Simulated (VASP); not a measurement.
# NbW (P-6m2) in VASP: notebook

NbW is run at these levels: PBE; tasks: single point.

Program: VASP 6.6.1. These are calculated values, not measurements. Logs are shortened: lines on timing, memory, paths and dates and some standing lists are left out, and cuts for length are marked.

## (1) The cell of the first run

Symmetry: P-6m2, No. 187, hexagonal system. Conventional cell: a = 2.819 Å, b = 2.819 Å, c = 4.020 Å, α = 90.00°, β = 90.00°, γ = 120.00°. Within 3.4 Å of Nb (site symmetry -6m2) lie 6 W at 2.59 Å and 6 Nb at 2.82 Å. Within 3.4 Å of W (site symmetry -6m2) lie 6 Nb at 2.59 Å and 6 W at 2.82 Å.

## (2) Single point, PBE (13.83 Å³/atom)

INCAR reads:

```
SYSTEM = NbW
PREC     = Accurate       ! precision mode
ENCUT    = 500            ! plane-wave cutoff, eV
EDIFF    = 1E-6           ! SCF threshold, eV
ISMEAR   = -1             ! smearing method
SIGMA    = 0.05           ! smearing width, eV
LREAL    = .FALSE.        ! projectors in reciprocal space
LASPH    = .TRUE.         ! aspherical terms in the spheres
NELM     = 120            ! most SCF steps
ALGO     = Normal         ! electronic algorithm
ISIF     = 2              ! what is computed and relaxed
LWAVE    = .FALSE.        ! write WAVECAR
LCHARG   = .FALSE.        ! write CHGCAR
GGA      = PE             ! functional
NBANDS   = 20             ! bands
GGA_COMPAT= .FALSE.
```

KPOINTS reads:

```
Automatic mesh
0
G
  11 11 7
  0 0 0
```

POSCAR reads:

```
NbW
1.0
    2.8191982036      0.0000000000      0.0000000000
   -1.4095990968      2.4414972570      0.0000000000
    0.0000000000      0.0000000000      4.0197271389
Nb W
1 1
Direct
    0.3333333300      0.6666666700      0.0000000000
    0.6666666700      0.3333333300      0.5000000000
```

Potentials or basis: VASP PAW PBE potentials, release 64 (Nb_sv, W_sv).

The run is started by

```console
$ cat potpaw_PBE.64/Nb_sv/POTCAR potpaw_PBE.64/W_sv/POTCAR > POTCAR
$ mpirun -np 1 vasp_std > vasp.out
```

OUTCAR:

```text
SYSTEM = NbW
   PREC = Accurate
   ENCUT = 500
   EDIFF = 1E-6
   ISMEAR = -1
   LREAL = .FALSE.
   LASPH = .TRUE.
   NELM = 120
   ISIF = 2
   GGA = PE

 ion  position               nearest neighbor table
   1  0.333  0.667  0.000-   2 2.59   2 2.59   2 2.59   2 2.59   2 2.59   2 2.59
   2  0.667  0.333  0.500-   1 2.59   1 2.59   1 2.59   1 2.59   1 2.59   1 2.59

  LATTYP: Found a hexagonal cell.
 ALAT       =     2.8191982036
 C/A-ratio  =     1.4258405577

  Lattice vectors:

 A1 = (   2.8191982036,   0.0000000000,   0.0000000000)
 A2 = (  -1.4095990968,   2.4414972570,   0.0000000000)
 A3 = (   0.0000000000,   0.0000000000,   4.0197271389)

Analysis of symmetry for initial positions (statically):
=====================================================================
 Subroutine PRICEL returns:
 Original cell was already a primitive cell.

 Routine SETGRP: Setting up the symmetry group for a
 hexagonal supercell.

 Subroutine GETGRP returns: Found 12 space group operations
 (whereof 12 operations were pure point group operations)
 out of a pool of 24 trial point group operations.

The static configuration has the point symmetry D_3h.

Analysis of symmetry for dynamics (positions and initial velocities):
=====================================================================
 Subroutine PRICEL returns:
 Original cell was already a primitive cell.

 Routine SETGRP: Setting up the symmetry group for a
 hexagonal supercell.

 Subroutine GETGRP returns: Found 12 space group operations
 (whereof 12 operations were pure point group operations)
 out of a pool of 24 trial point group operations.

The dynamic configuration has the point symmetry D_3h.

 Subroutine INISYM returns: Found 12 space group operations
 (whereof 12 operations are pure point group operations),
 and found     1 'primitive' translations

----------------------------------------------------------------------------------------

                                     Primitive cell

  volume of cell :      27.6680

  direct lattice vectors                    reciprocal lattice vectors
     2.819198204  0.000000000  0.000000000     0.354710782  0.204792365  0.000000000
    -1.409599097  2.441497257  0.000000000     0.000000000  0.409584732  0.000000000
     0.000000000  0.000000000  4.019727139     0.000000000  0.000000000  0.248773105

  length of vectors
     2.819198204  2.819198196  4.019727139     0.409584731  0.409584732  0.248773105

  position of ions in fractional coordinates (direct lattice)
     0.333333330  0.666666670  0.000000000
     0.666666670  0.333333330  0.500000000

  ion indices of the primitive-cell ions
   primitive index   ion index
                 1           1
                 2           2

----------------------------------------------------------------------------------------

 KPOINTS: Automatic mesh

Automatic generation of k-mesh.
 Grid dimensions read from file:
 generate k-points for:   11   11    7

 Generating k-lattice:

  Cartesian coordinates                     Fractional coordinates (reciprocal lattice)
     0.032246435  0.018617488  0.000000000     0.090909091  0.000000000  0.000000000
     0.000000000  0.037234976  0.000000000     0.000000000  0.090909091  0.000000000
     0.000000000  0.000000000  0.035539015     0.000000000  0.000000000  0.142857143

  Length of vectors
     0.037234976  0.037234976  0.035539015

  Shift w.r.t. Gamma in fractional coordinates (k-lattice)
     0.000000000  0.000000000  0.000000000

 Subroutine IBZKPT returns following result:
 ===========================================

 Found     64 irreducible k-points:

 Following reciprocal coordinates:
            Coordinates               Weight
  0.000000  0.000000  0.000000      1.000000
  0.090909  0.000000  0.000000      6.000000
  0.181818  0.000000  0.000000      6.000000
  0.272727  0.000000  0.000000      6.000000
  0.363636  0.000000  0.000000      6.000000
  0.454545  0.000000  0.000000      6.000000
[... 16 lines left out ...]
  0.090909  0.090909  0.142857     12.000000
  0.181818  0.090909  0.142857     24.000000
 [... further k-points ...]
   k-points           NKPTS =     64   k-points in BZ     NKDIM =     64   number of bands    NBANDS=     20
   number of dos      NEDOS =    301   number of ions     NIONS =      2
   total plane-waves  NPLWV =  17280
   dimension x,y,z NGX =    24 NGY =   24 NGZ =   30
   dimension x,y,z NGXF=    48 NGYF=   48 NGZF=   60
   ions per type =               1   1
   NGX,Y,Z   is equivalent  to a cutoff of  14.15, 14.15, 12.41 a.u.
   NGXF,Y,Z  is equivalent  to a cutoff of  28.31, 28.31, 24.81 a.u.
 SYSTEM =  NbW
   PREC   = accura    normal or accurate (medium, high low for compatibility)
   ISTART =      0    job   : 0-new  1-cont  2-samecut
   ICHARG =      2    charge: 1-file 2-atom 10-const
   ISPIN  =      1    spin polarized calculation?
   LNONCOLLINEAR =      F non collinear calculations
   LSORBIT =      F    spin-orbit coupling
   LASPH  =      T    aspherical Exc in radial PAW
   ENCUT  =  500.0 eV  36.75 Ry    6.06 a.u.   5.14  5.14  7.33*2*pi/ulx,y,z
   NELM   =    120;   NELMIN=  2; NELMDL= -5     # of ELM steps
   EDIFF  = 0.1E-05   stopping-criterion for ELM
   LREAL  =      F    real-space projection
   EDIFFG = 0.1E-04   stopping-criterion for IOM
   NSW    =      0    number of steps for IOM
   IBRION =     -1    ionic relax: 0-MD 1-quasi-New 2-CG
   NFREE  =      0    steps in history (QN), initial steepest desc. (CG)
   ISIF   =      2    stress and relaxation
   ISYM   =      2    0-nonsym 1-usesym 2-fastsym
   POTIM  = 0.5000    time-step for ionic-motion
   TEBEG  =    0.0;   TEEND  =   0.0 temperature during run
   PSTRESS=    0.0 pullay stress
   NELECT =      27.0000    total number of electrons
   NUPDOWN=      -1.0000    fix difference up-down
   EMIN   =  10.00;   EMAX   =-10.00  energy-range for DOS
   EFERMI =   0.00;   METHOD = LEGACY
   ISMEAR =    -1;   SIGMA  =   0.05  broadening in eV -4-tet -1-fermi 0-gaus
   EFERMI_NEDOS =   21; number of points for ismear=-14 and -15
   IALGO  =     38    algorithm
   IMIX   =      4    mixing-type and parameters
     AMIX     =   0.40;   BMIX     =  1.00
     AMIX_MAG =   1.60;   BMIX_MAG =  1.00
  volume/ion in A,a.u.               =      13.83        93.36
  Fermi-wavevector in a.u.,A,eV,Ry     =   1.623815  3.068566 35.875514  2.636776
  Thomas-Fermi vector in A             =   2.717204
   LORBIT       =      0    0 simple, 1 ext, 2 COOP (PROOUT), +10 PAW based schemes
   GGA     = PE    functional components
   LHFCALC =     F    Hartree Fock is set to
   AEXX    =    0.0000 exact exchange contribution
   IVDW    =     0    specifies the selected vdW correction
   LEPSILON=     F    determine dielectric tensor
   LRPA    =     F    only Hartree local field effects (RPA)
 non-spin polarized calculation
  energy-cutoff  :      500.00
  volume of cell :       27.67
 maximum number of plane-waves:       716
 NGX is ok and might be reduce to    24
   NGX = 11   NGY = 11   NGZ = 15

 number of electron      27.0000002 magnetization

 Free energy of the ion-electron system (eV)
  ---------------------------------------------------
  ext. energy  EPLUGINS =         0.00000000
  ---------------------------------------------------
  free energy    TOTEN  =       -20.59281321 eV

  energy without entropy =      -20.58039395  energy(sigma->0) =      -20.58660358

 E-fermi :  14.3336     XC(G=0): -14.1435

 val. band max:       14.3287528030   @ k =   0.2727   0.0909   0.1429
 cond. band min:      14.3472910137   @ k =   0.0909   0.0909   0.0000
 fundamental gap:      0.0185382107
 Fermi energy:        14.3335637987

 k-point     1 :       0.0000    0.0000    0.0000
  band No.  band energies     occupation
      1     -58.8441      2.00000
      2     -39.8268      2.00000
      3     -23.5534      2.00000
      4     -22.7393      2.00000
      5     -22.7393      2.00000
      6     -15.7699      2.00000
[... 12 lines left out ...]
     19      19.6095      0.00000
     20      19.6095      0.00000

 k-point     2 :       0.0909    0.0000    0.0000
  band No.  band energies     occupation
      1     -58.8370      2.00000
      2     -39.8070      2.00000
      3     -23.5275      2.00000
      4     -22.8262      2.00000
      5     -22.7605      2.00000
      6     -15.7797      2.00000
[... 12 lines left out ...]
     19      19.9376      0.00000
     20      21.6930      0.00000

 k-point     3 :       0.1818    0.0000    0.0000
  band No.  band energies     occupation
      1     -58.8180      2.00000
      2     -39.7535      2.00000
      3     -23.4571      2.00000
      4     -23.0548      2.00000
      5     -22.8169      2.00000
      6     -15.8065      2.00000
[... 12 lines left out ...]
     19      20.6595      0.00000
     20      24.4810      0.00000

 k-point     4 :       0.2727    0.0000    0.0000
  band No.  band energies     occupation
      1     -58.7931      2.00000
      2     -39.6825      2.00000
      3     -23.3632      2.00000
      4     -23.3449      2.00000
      5     -22.8899      2.00000
      6     -16.1510      2.00000
[... 12 lines left out ...]
     19      21.3891      0.00000
     20      27.2239      0.00000

 k-point     5 :       0.3636    0.0000    0.0000
  band No.  band energies     occupation
      1     -58.7700      2.00000
      2     -39.6162      2.00000
      3     -23.6028      2.00000
      4     -23.2750      2.00000
      5     -22.9562      2.00000
      6     -16.5512      2.00000
[... 12 lines left out ...]
     19      21.9181      0.00000
     20      27.3378      0.00000
[... 353 lines left out ...]
      6     -16.5316      2.00000
[... 12 lines left out ...]
     19      21.5719      0.00000
     20      26.3124      0.00000

 k-point    22 :       0.4545    0.0000    0.1429
  band No.  band energies     occupation
      1     -58.7562      2.00000
      2     -39.5759      2.00000
      3     -23.7709      2.00000
      4     -23.2329      2.00000
      5     -22.9917      2.00000
      6     -16.7525      2.00000
[... 12 lines left out ...]
     19      21.5472      0.00000
     20      24.2708      0.00000

 k-point    23 :       0.0909    0.0909    0.1429
  band No.  band energies     occupation
      1     -58.8237      2.00000
      2     -39.7738      2.00000
      3     -23.4467      2.00000
      4     -22.9795      2.00000
      5     -22.8030      2.00000
      6     -15.8717      2.00000
[... 12 lines left out ...]
     19      20.6162      0.00000
     20      23.0038      0.00000

 k-point    24 :       0.1818    0.0909    0.1429
  band No.  band energies     occupation
      1     -58.8018      2.00000
      2     -39.7102      2.00000
      3     -23.3872      2.00000
      4     -23.2218      2.00000
      5     -22.8810      2.00000
      6     -15.9889      2.00000
[... 12 lines left out ...]
     19      21.1196      0.00000
     20      25.0701      0.00000

 [... further k-points ...]

------------------------ aborting loop because EDIFF is reached ----------------------------------------

  FORCE on cell =-STRESS in cart. coord.  units (eV):
  Direction    XX          YY          ZZ          XY          YZ          ZX
  --------------------------------------------------------------------------------------
  -------------------------------------------------------------------------------------
  Total       12.6963995     12.6963995     14.8292382      0.0000000     -0.0000000     -0.0000000
  in kB      735.2122561    735.2122527    858.7188559      0.0000015     -0.0000000     -0.0000000
  external PRESSURE =     776.3811216 kB  Pullay stress =       0.0000000 kB

 VOLUME and BASIS-vectors are now :
 -----------------------------------------------------------------------------
  energy-cutoff  :      500.00
  volume of cell :       27.67
      direct lattice vectors                 reciprocal lattice vectors
     2.819198204  0.000000000  0.000000000     0.354710782  0.204792365  0.000000000
    -1.409599097  2.441497257  0.000000000     0.000000000  0.409584732  0.000000000
     0.000000000  0.000000000  4.019727139     0.000000000  0.000000000  0.248773105

 POSITION                                       TOTAL-FORCE (eV/Angst)
 -----------------------------------------------------------------------------------
     -0.00000      1.62766      0.00000        -0.000000     -0.000000      0.000000
      1.40960      0.81383      2.00986         0.000000      0.000000      0.000000
 -----------------------------------------------------------------------------------
    total drift:                                0.000011     -0.000007      0.000000

  FREE ENERGIE OF THE ION-ELECTRON SYSTEM (eV)
  ---------------------------------------------------
  free  energy   TOTEN  =       -20.5928132079 eV

  energy  without entropy=      -20.5803939456  energy(sigma->0) =      -20.58660358
```

It took 31 s on 1 thread of Intel Xeon (Emerald Rapids), shared host; peak memory 0.17 GiB.

What came out:

```
Free energy            : -20.5928 eV
Pressure               : 77.6 GPa
Band gap on the k mesh : zero (an odd number of electrons rules out a gap without spin polarisation)
```

Stress tensor (GPa, compression positive):
```
73.52  0.00  0.00
 0.00 73.52  0.00
 0.00  0.00 85.87
```

Caveat: the stress differs along the axes, from 74 to 86 GPa; spin-orbit coupling is left out, which moves the levels of the heavy elements.

## (3) Single point, PBE (13.02 Å³/atom)

This run uses another cell than the first one, of 13.02 Å³/atom.

INCAR reads:

```
PREC = Accurate
ENCUT = 500
EDIFF = 1E-6
ISMEAR = -1
SIGMA = 0.05
LREAL = False
LASPH = True
NELM = 120
ALGO = Normal
ISIF = 2
LWAVE = False
LCHARG = True
GGA = PE
LELF = True
LVHAR = True
NBANDS = 20
GGA_COMPAT = False
```

KPOINTS reads:

```
Automatic mesh
0
Gamma
  11 11 7
```

POSCAR reads:

```
NbW
1.0
    2.7627990442      0.0000000000      0.0000000000
   -1.3813995172      2.3926541523      0.0000000000
    0.0000000000      0.0000000000      3.9393109301
Nb W
1 1
Direct
    0.3333333300      0.6666666700      0.0000000000
    0.6666666700      0.3333333300      0.5000000000
```

Potentials or basis: VASP PAW PBE potentials, release 64 (Nb_sv, W_sv).

The run is started by

```console
$ cat potpaw_PBE.64/Nb_sv/POTCAR potpaw_PBE.64/W_sv/POTCAR > POTCAR
$ mpirun -np 1 vasp_std > vasp.out
```

It took 24 s on 1 thread of Intel Xeon 8481C, shared host; peak memory 0.16 GiB.

Results (log left out):

```yaml
Free_energy: -19.6451 eV
Pressure: 109.8 GPa
Band_gap_on_the_k_mesh: zero (an odd number of electrons rules out a gap without spin polarisation)
```

Stress tensor (GPa, compression positive):
```
103.79   0.00   0.00
  0.00 103.79   0.00
  0.00   0.00 121.85
```

Levels at points of the mesh, in eV from the Fermi level:
| k point | band 11 | band 12 | band 13 | band 14 | band 15 | band 16 |
| --- | --- | --- | --- | --- | --- | --- |
| (0.00, 0.00, 0.00) | -1.12 | -1.12 | 0.40 | 0.40 | 0.75 | 0.75 |

Caveat: the stress differs along the axes, from 104 to 122 GPa; spin-orbit coupling is left out, which moves the levels of the heavy elements.

(Continued in part 2 of 2.)

The gap in the log of VASP goes by the Fermi energy; the results here count the filled bands.